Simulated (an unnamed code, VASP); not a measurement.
**Cross-check of HfS2 between VASP and the unnamed code**

Wanted: the spread between two codes on one cell, functional and k mesh. The cell is taken from a series of runs on this material, whose earlier steps may have relaxed, scaled, displaced or heated it; both programs get it as it stands.

Method: plane waves, with VASP 6.6.1 beside it; LDA, in the unnamed code.

**1. Set-up**

It takes space group P-3m1 (No. 164, trigonal). Conventional cell: a = 3.553 Å, b = 3.553 Å, c = 5.604 Å, α = 90.00°, β = 90.00°, γ = 120.00°. Nearest to Hf lie 6 S at 2.51 Å. Nearest to S lie 3 Hf at 2.51 Å. Farther neighbours and most contacts between anions are not listed.

**2. VASP: zone-centre phonons, LDA, pair 1**

Second derivatives magnify differences that forces hide, and they need a tight electronic threshold.

Lines of VASP's logs that name or quote its potential files are left out.

The input, INCAR:

```
SYSTEM = HfS2
PREC = Accurate
ENCUT = 500
EDIFF = 1E-08
NELM = 120
ISMEAR = 0
SIGMA = 0.01
LREAL = .FALSE.
ALGO = Normal
GGA = CA
NBANDS = 17
LASPH = .TRUE.
LORBIT = 11
LWAVE = .FALSE.
LCHARG = .FALSE.
ISIF = 2
IBRION = 8
LEPSILON = .TRUE.
GGA_COMPAT = .FALSE.
EFERMI = MIDGAP
KPAR = 2
```

The input, POSCAR:

```
HfS2
1.0
    3.5529879068      0.0000000000      0.0000000000
   -1.7764939534      3.0769777867      0.0000000000
    0.0000000000      0.0000000000      5.6040897687
Hf S
1 2
Direct
    0.0000000000      0.0000000000      0.0000000000
    0.6666666667      0.3333333333      0.7421475175
    0.3333333333      0.6666666667      0.2578524825
```

The input, KPOINTS:

```
Automatic mesh
0
Gamma
6 6 4
0 0 0
```

The projector-augmented-wave data sets are Hf_pv and S (LDA family, release 64).

The run is started by

```console
mpirun -np 2 vasp_std
```

Numbers of over 12 decimals in the logs are rounded to 6 here.

The program printed:

```text
[banner, memory and clock lines left out]
running    2 mpi-ranks, on    1 nodes
 distrk:  each k-point on    1 cores,    2 groups
 distr:  one band on    1 cores,    1 groups

 POSCAR found type information on POSCAR HfS
 POSCAR found :  2 types and       3 ions
 LDA part: xc-table for (Slater(with rela. corr.)+CA(PZ))
 , standard interpolation
 POSCAR, INCAR and KPOINTS ok, starting setup
 FFT: planning ... GRIDC
 FFT: planning ... GRID_SOFT
 FFT: planning ... GRID
 WAVECAR not read
 entering main loop
       N       E                     dE             d eps       ncg     rms          rms(c)
DAV:   1     0.855179272149E+02    0.85518E+02   -0.10842E+04   824   0.112E+03
DAV:   2    -0.215953006704E+02   -0.10711E+03   -0.10442E+03  1100   0.237E+02
DAV:   3    -0.264799854624E+02   -0.48847E+01   -0.48703E+01  1101   0.441E+01
DAV:   4    -0.265336758323E+02   -0.53690E-01   -0.53663E-01  1101   0.537E+00
DAV:   5    -0.265346540575E+02   -0.97823E-03   -0.97802E-03  1147   0.682E-01    0.550E+01
DAV:   6    -0.249956338375E+02    0.15390E+01   -0.43609E+00   953   0.101E+01    0.396E+01
DAV:   7    -0.249164846582E+02    0.79149E-01   -0.15003E+00  1065   0.712E+00    0.311E+00
DAV:   8    -0.248646106099E+02    0.51874E-01   -0.21290E-01   980   0.277E+00    0.191E+00
DAV:   9    -0.248606689733E+02    0.39416E-02   -0.33903E-02  1071   0.106E+00    0.610E-01
DAV:  10    -0.248608268117E+02   -0.15784E-03   -0.29509E-03   913   0.303E-01    0.269E-01
DAV:  11    -0.248608638050E+02   -0.36993E-04   -0.22311E-04  1125   0.957E-02    0.367E-01
DAV:  12    -0.248608238466E+02    0.39958E-04   -0.13412E-04   983   0.664E-02    0.292E-02
DAV:  13    -0.248608245448E+02   -0.69820E-06   -0.95575E-06  1085   0.193E-02    0.463E-03
DAV:  14    -0.248608245543E+02   -0.95504E-08   -0.19733E-07  1081   0.307E-03    0.535E-03
DAV:  15    -0.248608245461E+02    0.81729E-08   -0.34939E-08  1031   0.114E-03
   1 F= -.24860825E+02 E0= -.24860825E+02  d E =0.000000E+00
 Linear response reoptimize wavefunctions to high precision
DAV:   1    -0.248608245462E+02   -0.74579E-10   -0.63591E-09   995   0.417E-04
DAV:   2    -0.248608245463E+02   -0.44338E-10   -0.11509E-10   510   0.736E-05
 Linear response G [H, r] |phi>, progress :
  Direction:   1
       N       E                     dE             d eps       ncg     rms
RMM:   1    -0.741081483286E+02   -0.74108E+02    0.12540E+03  1050   0.217E+02
RMM:   2    -0.882866345346E+02   -0.14178E+02   -0.59889E+01  1590   0.369E+01
RMM:   3    -0.884319562576E+02   -0.14532E+00   -0.45501E+00  1658   0.993E+00
RMM:   4    -0.883937635650E+02    0.38193E-01   -0.28506E-01  1738   0.254E+00
RMM:   5    -0.883916026568E+02    0.21609E-02   -0.37166E-02  1833   0.706E-01
RMM:   6    -0.883914697749E+02    0.13288E-03   -0.35434E-03  1805   0.200E-01
RMM:   7    -0.883914840181E+02   -0.14243E-04   -0.43063E-03  1832   0.599E-02
RMM:   8    -0.883914837470E+02    0.27107E-06    0.78434E-04  1839   0.190E-02
RMM:   9    -0.883914851313E+02   -0.13843E-05   -0.81658E-05  1806   0.929E-03
RMM:  10    -0.883914876358E+02   -0.25045E-05    0.14352E-04  1760   0.683E-03
RMM:  11    -0.883914868353E+02    0.80054E-06    0.17517E-04  1721   0.614E-03
RMM:  12    -0.883914870405E+02   -0.20522E-06    0.31066E-05  1682   0.594E-03
RMM:  13    -0.883914872379E+02   -0.19743E-06    0.16511E-04  1588   0.589E-03
RMM:  14    -0.883914873424E+02   -0.10443E-06    0.22001E-04  1549   0.588E-03
 Linear response G [H, r] |phi>, progress :
  Direction:   2
       N       E                     dE             d eps       ncg     rms
RMM:   1    -0.748646607534E+02   -0.74865E+02    0.12621E+03  1032   0.218E+02
RMM:   2    -0.929064652965E+02   -0.18042E+02   -0.58668E+01  1590   0.365E+01
RMM:   3    -0.929439179856E+02   -0.37453E-01   -0.42634E+00  1689   0.968E+00
RMM:   4    -0.929224763110E+02    0.21442E-01   -0.28294E-01  1754   0.260E+00
RMM:   5    -0.929220516461E+02    0.42466E-03   -0.44534E-02  1837   0.763E-01
RMM:   6    -0.929218841519E+02    0.16749E-03   -0.48239E-03  1768   0.213E-01
RMM:   7    -0.929219676270E+02   -0.83475E-04    0.26073E-03  1806   0.653E-02
RMM:   8    -0.929219498537E+02    0.17773E-04   -0.19558E-03  1824   0.199E-02
RMM:   9    -0.929219289287E+02    0.20925E-04    0.13597E-03  1812   0.881E-03
RMM:  10    -0.929219299192E+02   -0.99056E-06   -0.25718E-04  1752   0.552E-03
RMM:  11    -0.929219257966E+02    0.41227E-05    0.63039E-04  1686   0.466E-03
RMM:  12    -0.929219266036E+02   -0.80703E-06   -0.67212E-05  1664   0.444E-03
RMM:  13    -0.929219252626E+02    0.13410E-05    0.73407E-05  1590   0.433E-03
RMM:  14    -0.929219259306E+02   -0.66802E-06    0.13395E-04  1562   0.432E-03
 Linear response G [H, r] |phi>, progress :
  Direction:   3
       N       E                     dE             d eps       ncg     rms
RMM:   1    -0.744708392538E+02   -0.74471E+02    0.12121E+03  1107   0.211E+02
[...]
RMM:   3    -0.249679003838E+01    0.13153E+00   -0.21985E-01  2733   0.188E+00    0.192E+00
RMM:   4    -0.252540628761E+01   -0.28616E-01   -0.15555E-01  3008   0.164E+00    0.727E-01
RMM:   5    -0.253940695061E+01   -0.14001E-01   -0.69494E-03  2766   0.454E-01    0.102E-01
RMM:   6    -0.254384692620E+01   -0.44400E-02   -0.53889E-04  2847   0.138E-01    0.584E-02
[...]
RMM:   2    -0.219934090993E+00   -0.40600E-03   -0.36759E-02  2448   0.125E+00    0.561E-01
RMM:   3    -0.219399314753E+00    0.53478E-03   -0.15384E-03  3157   0.192E-01    0.224E-01
RMM:   4    -0.219004106367E+00    0.39521E-03   -0.14786E-04  3298   0.671E-02    0.146E-01
RMM:   5    -0.218644859106E+00    0.35925E-03   -0.38368E-05  3351   0.362E-02    0.156E-02
RMM:   6    -0.218616482288E+00    0.28377E-04   -0.24089E-06  3480   0.922E-03    0.391E-03
RMM:   7    -0.218625836341E+00   -0.93541E-05    0.45003E-07  3327   0.398E-03    0.459E-03
RMM:   8    -0.218623776016E+00    0.20603E-05   -0.74325E-07  3466   0.129E-03    0.126E-03
RMM:   9    -0.218623954140E+00   -0.17812E-06    0.20190E-07  3623   0.517E-04    0.461E-05
RMM:  10    -0.218623957213E+00   -0.30729E-08    0.26474E-07  3723   0.265E-04    0.143E-04
RMM:  11    -0.218624008240E+00   -0.51028E-07    0.17041E-07  3685   0.193E-04    0.328E-05
RMM:  12    -0.218623963568E+00    0.44673E-07    0.55419E-08  3747   0.160E-04    0.950E-06
RMM:  13    -0.218623949635E+00    0.13932E-07    0.25981E-08  3864   0.148E-04    0.436E-06
RMM:  14    -0.218623944259E+00    0.53763E-08   -0.44884E-09  3536   0.140E-04    0.239E-06
 first order change of Fermi-energy   0.12186E-03
 force on displaced ion       1 direction 1 :  -3.607   0.000   0.000
 Born effective charge ion    1 direction 1 :   7.795   0.000   0.000
 Linear response progress:
  Degree of freedom:   2/  4
       N       E                     dE             d eps       ncg     rms          rms(c)
RMM:   1    -0.248048536789E+00   -0.24805E+00    0.38190E+00   977   0.117E+01
RMM:   2    -0.250874099178E+00   -0.28256E-02   -0.38454E-02  1270   0.127E+00    0.533E-01
RMM:   3    -0.249845149815E+00    0.10289E-02   -0.20561E-03  1555   0.220E-01    0.243E-01
RMM:   4    -0.249297802987E+00    0.54735E-03   -0.22733E-04  1675   0.737E-02    0.165E-01
RMM:   5    -0.248847948896E+00    0.44985E-03   -0.14113E-04  1697   0.585E-02    0.233E-02
RMM:   6    -0.248847372054E+00    0.57684E-06   -0.27283E-05  1724   0.165E-02    0.128E-02
RMM:   7    -0.248886300976E+00   -0.38929E-04    0.15415E-06  1647   0.908E-03    0.626E-03
RMM:   8    -0.248879642680E+00    0.66583E-05   -0.34637E-06  1673   0.360E-03    0.587E-03
RMM:   9    -0.248881722225E+00   -0.20795E-05   -0.83803E-08  1846   0.121E-03    0.127E-03
RMM:  10    -0.248881860707E+00   -0.13848E-06    0.10735E-06  1774   0.671E-04    0.183E-04
RMM:  11    -0.248882128163E+00   -0.26746E-06    0.47439E-07  1860   0.329E-04    0.144E-04
RMM:  12    -0.248881845660E+00    0.28250E-06   -0.29121E-08  1805   0.235E-04    0.314E-05
RMM:  13    -0.248881846064E+00   -0.40440E-09   -0.33094E-07  1877   0.181E-04    0.211E-05
RMM:  14    -0.248881826591E+00    0.19473E-07    0.14652E-07  1980   0.162E-04    0.126E-05
RMM:  15    -0.248881821583E+00    0.50075E-08    0.47156E-08  1931   0.155E-04    0.385E-06
 first order change of Fermi-energy  -0.26277E-04
 force on displaced ion       1 direction 3 :   0.000  -0.000 -16.541
 Born effective charge ion    1 direction 3 :   0.000   0.000   2.302
 Linear response progress:
  Degree of freedom:   3/  4
       N       E                     dE             d eps       ncg     rms          rms(c)
RMM:   1    -0.101214093889E+00   -0.10121E+00    0.28612E-02  6327   0.194E+00
RMM:   2    -0.102685428441E+00   -0.14713E-02   -0.25378E-03  4286   0.326E-01    0.510E-01
RMM:   3    -0.103054374313E+00   -0.36895E-03   -0.40821E-04  4346   0.104E-01    0.294E-01
RMM:   4    -0.103693757162E+00   -0.63938E-03   -0.32858E-04  4375   0.896E-02    0.282E-02
RMM:   5    -0.103523408143E+00    0.17035E-03   -0.19418E-05  4497   0.236E-02    0.124E-02
RMM:   6    -0.103510986779E+00    0.12421E-04   -0.10293E-06  4779   0.569E-03    0.670E-03
RMM:   7    -0.103535370885E+00   -0.24384E-04   -0.62650E-07  4511   0.312E-03    0.178E-03
RMM:   8    -0.103524022972E+00    0.11348E-04   -0.13129E-07  4331   0.140E-03    0.641E-04
RMM:   9    -0.103527320047E+00   -0.32971E-05   -0.29078E-07  4717   0.480E-04    0.181E-04
RMM:  10    -0.103527332622E+00   -0.12575E-07    0.20477E-07  5149   0.196E-04    0.449E-05
RMM:  11    -0.103527274591E+00    0.58032E-07    0.95701E-08  5251   0.145E-04    0.240E-05
RMM:  12    -0.103527339885E+00   -0.65294E-07    0.13046E-07  5472   0.131E-04    0.145E-05
RMM:  13    -0.103527348724E+00   -0.88395E-08    0.10642E-07  5395   0.126E-04    0.189E-05
RMM:  14    -0.103527370313E+00   -0.21589E-07    0.87966E-08  5257   0.126E-04    0.135E-05
RMM:  15    -0.103527365631E+00    0.46824E-08    0.91225E-08  4865   0.125E-04    0.559E-06
 first order change of Fermi-energy  -0.27252E-04
 force on displaced ion       2 direction 1 :  -5.030  -0.001  -0.001
 Born effective charge ion    2 direction 1 :  -4.184   0.000   0.000
 Linear response progress:
  Degree of freedom:   4/  4
       N       E                     dE             d eps       ncg     rms          rms(c)
RMM:   1    -0.122907934801E+00   -0.12291E+00    0.38690E-02  1941   0.192E+00
RMM:   2    -0.122958626172E+00   -0.50691E-04   -0.26079E-03  1323   0.328E-01    0.645E-01
RMM:   3    -0.123178536532E+00   -0.21991E-03   -0.82837E-04  1364   0.105E-01    0.339E-01
RMM:   4    -0.123434244329E+00   -0.25571E-03   -0.13634E-04  1418   0.485E-02    0.842E-02
RMM:   5    -0.123459211236E+00   -0.24967E-04   -0.15510E-05  1437   0.158E-02    0.131E-02
RMM:   6    -0.123426881228E+00    0.32330E-04   -0.51680E-06  1363   0.560E-03    0.742E-03
RMM:   7    -0.123420301714E+00    0.65795E-05   -0.26186E-06  1480   0.243E-03    0.213E-03
RMM:   8    -0.123428917808E+00   -0.86161E-05    0.79678E-08  1372   0.112E-03    0.622E-04
RMM:   9    -0.123428764864E+00    0.15294E-06    0.95594E-08  1551   0.369E-04    0.373E-04
RMM:  10    -0.123428035390E+00    0.72947E-06    0.78838E-08  1522   0.257E-04    0.163E-04
RMM:  11    -0.123428077464E+00   -0.42074E-07   -0.30735E-07  1639   0.197E-04    0.440E-05
RMM:  12    -0.123428104871E+00   -0.27406E-07   -0.35149E-09  1646   0.174E-04    0.163E-05
RMM:  13    -0.123428140111E+00   -0.35241E-07   -0.98180E-08  1746   0.170E-04    0.319E-06
RMM:  14    -0.123428139316E+00    0.79536E-09   -0.77830E-08  1636   0.167E-04    0.229E-06
 first order change of Fermi-energy  -0.21841E+00
 force on displaced ion       2 direction 3 :  -0.000   0.000 -10.834
 Born effective charge ion    2 direction 3 :   0.000  -0.000  -1.158
 Born effective charges drift removed
 Linear response finished
```

Hardware: 2 MPI ranks of Intel Xeon Platinum 8559C (Emerald Rapids), shared host.

(Part 1 of 3 ends here.)

[Lines on the potential files, build, host, timing and source positions are cut from VASP's logs without a mark.]

[Logs are printed without paths, hosts, clocks, repeated set-up lines and the standing remarks that a program may print on its own settings, such as how far it seeks lower states.]

[Hosts, paths, dates, database ids (printed as entryN), source tags and the programs' standing remarks are cut or masked in the printed files.]

[VASP runs that did not converge can be left out without a line of their own.]
